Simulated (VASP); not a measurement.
# Shielding tensors and field gradients of SO2

What are the shielding tensors of SO2? The cell has space group Aea2. The start is a cell from a database of measured crystal structures.

Method: LDA; plane waves and PAW (S, O), in the first sound run; inputs show where later runs differ, in VASP 6.6.1.

Most raw output is cut from this account.

### 1. Set-up

It takes space group Aea2 (No. 41, orthorhombic). Conventional cell: a = 6.070 Å, b = 5.940 Å, c = 6.140 Å, α = 90.00°, β = 90.00°, γ = 90.00°. Nearest to S lie 2 O at 1.43 Å. Nearest to O lie 1 S at 1.43 Å. Farther neighbours and most contacts between anions are not listed.

As a file:

```xyz
6
Lattice="6.0700 0.0000 0.0000 0.0000 2.9700 3.0700 0.0000 -2.9700 3.0700" Properties=species:S:1:pos:R:3 pbc="T T T"
S     3.0350    0.0000    3.0700
S     0.0000    0.0000    0.0000
O     3.8848   -0.8910    3.7945
O     2.1852    0.8910    3.7945
O     5.2202    2.0790    3.7945
O     0.8498   -2.0790    3.7945
```

### 2. Ground state

A ground-state run shows first whether the cell has a gap, which the response steps need; its size sets how fine their mesh has to be.

INCAR

```
SYSTEM = SO2
PREC = Accurate
ENCUT = 520
EDIFF = 1E-07
NELM = 100
ISMEAR = 0
SIGMA = 0.01
LREAL = .FALSE.
ALGO = Normal
GGA = CA
NBANDS = 24
LORBIT = 11
LWAVE = .FALSE.
LCHARG = .FALSE.
KPAR = 2
```

POSCAR

```
SO2
1.0
    6.0700000000      0.0000000000      0.0000000000
    0.0000000000      2.9700000000      3.0700000000
    0.0000000000     -2.9700000000      3.0700000000
S O
2 4
Direct
    0.5000000000      0.5000000000      0.5000000000
    0.0000000000      0.0000000000      0.0000000000
    0.6400000000      0.4680000000      0.7680000000
    0.3600000000      0.7680000000      0.4680000000
    0.8600000000      0.9680000000      0.2680000000
    0.1400000000      0.2680000000      0.9680000000
```

KPOINTS

```
Automatic mesh
0
Gamma
3 5 5
0 0 0
```

Potentials, in the order of the species: S and O (PBE family, release 64).

Started as:

```
> mpirun -np 2 vasp_std
```

Elapsed: 14 s, on 2 MPI ranks of AMD EPYC 9R45, shared host; peak memory 0.32 GiB; 26 s of CPU time.

The gap is read on the k-mesh alone, so it is an upper bound where the band edges lie off the mesh. The PAW data sets were made with PBE, though LDA sets exist; this is a small mismatch.

A gap read on the k-mesh alone can miss the band edges.

Numbers from this step:

| Item | Value |
| --- | --- |
| free energy (TOTEN) | -37.82 eV |
| Fermi energy | -1.467 eV |
| pressure | 0.6982 GPa |
| gap on the k-mesh | 2.758 eV |
| least direct gap on the k-mesh | 3.327 eV |

The cell has a gap of 2.76 eV on this mesh. Forces of up to 1.4 eV/Å remain in these settings, with PBE data sets under LDA.

### 3. Shielding tensors

This step: chemical shifts by linear response (GIPAW), LDA; plane waves and PAW (S, O) (VASP 6.6.1).

LCHIMAG computes the induced currents by linear response. It needs tightly converged orbitals and a cutoff well above the default; LEFG adds the field gradients at no cost.

INCAR

```
SYSTEM = SO2
PREC = Accurate
ENCUT = 560
EDIFF = 1E-09
NELM = 100
ISMEAR = 0
SIGMA = 0.01
LREAL = .FALSE.
ALGO = Normal
GGA = CA
NBANDS = 24
LWAVE = .FALSE.
LCHARG = .FALSE.
KPAR = 2
LCHIMAG = .TRUE.
LEFG = .TRUE.
DQ = 0.001
ICHIBARE = 1
LNMR_SYM_RED = .TRUE.
```

POSCAR is that of step 2.

KPOINTS

```
Automatic mesh
0
Gamma
4 6 6
0 0 0
```

The projector-augmented-wave data sets are S and O (LDA family, release 64).

Started as:

```
> mpirun -np 2 vasp_std
```

The job ended after 17 min (2 MPI ranks; peak memory 1.2 GiB; 35 min of CPU time).

The atoms bear forces, and field gradients depend strongly on their positions.

Numbers from this step:

```
free energy (TOTEN)            : -37.96 eV
Fermi energy                   : -1.404 eV
pressure                       : -0.3162 GPa
gap on the k-mesh              : 2.696 eV
least direct gap on the k-mesh : 3.336 eV
```

Valence and core; the G = 0 term is that of a spherical sample. NMR shielding, by row:

```
atom  isotropic shielding (ppm)  span (ppm)     skew  isotropic shielding without the G = 0 term (ppm)
  S1                     -274.5       493.9  -0.3798                                            -279.9
  S2                     -274.5       493.9  -0.3798                                            -279.9
  O3                     -269.8       782.2  -0.5877                                            -275.1
  O4                     -269.8       782.2  -0.5877                                            -275.1
  O5                     -269.8       782.2  -0.5877                                            -275.1
  O6                     -269.8       782.2  -0.5877                                            -275.1
```

Electric field gradients, by row:

```
atom  Vxx (V/Å²)  Vyy (V/Å²)  Vzz (V/Å²)  asymmetry
  S1         143       16.16      -159.1      0.797
  S2         143       16.16      -159.1      0.797
  O3        64.6       36.02      -100.6      0.284
  O4        64.6       36.02      -100.6      0.284
  O5        64.6       36.02      -100.6      0.284
  O6        64.6       36.02      -100.6      0.284
```

### 4. Results

```json
{
  "S, isotropic shielding": "-274.5 ppm",
  "O, isotropic shielding": "-269.8 ppm"
}
```

What this shows: At LDA the isotropic shieldings are S -274.5 ppm; O -269.8 ppm. The widest tensor is that of O3, with a span (largest less smallest principal value) of 782 ppm. The largest field gradient is Vzz = -159 V/Å² at S1. Shifts were not obtained, since a shift is the shielding of a reference compound, computed alike, less these values. The G = 0 term is the part set by the sample's shape, taken here for a sphere. No finer mesh was run. The cell has space group Aea2. The atoms weren't relaxed and carry forces of up to 0.98 eV/Å at LDA in the first shielding run, so the numbers belong to the given coordinates, and a relaxation would change them.

[Lines on the potential files, build, host, timing and source positions are cut from VASP's logs without a mark.]

[Logs are printed without paths, hosts, clocks, repeated set-up lines and the standing remarks that a program may print on its own settings, such as how far it seeks lower states.]

[Hosts, paths, dates, database ids (printed as entryN), source tags and the programs' standing remarks are cut or masked in the printed files.]
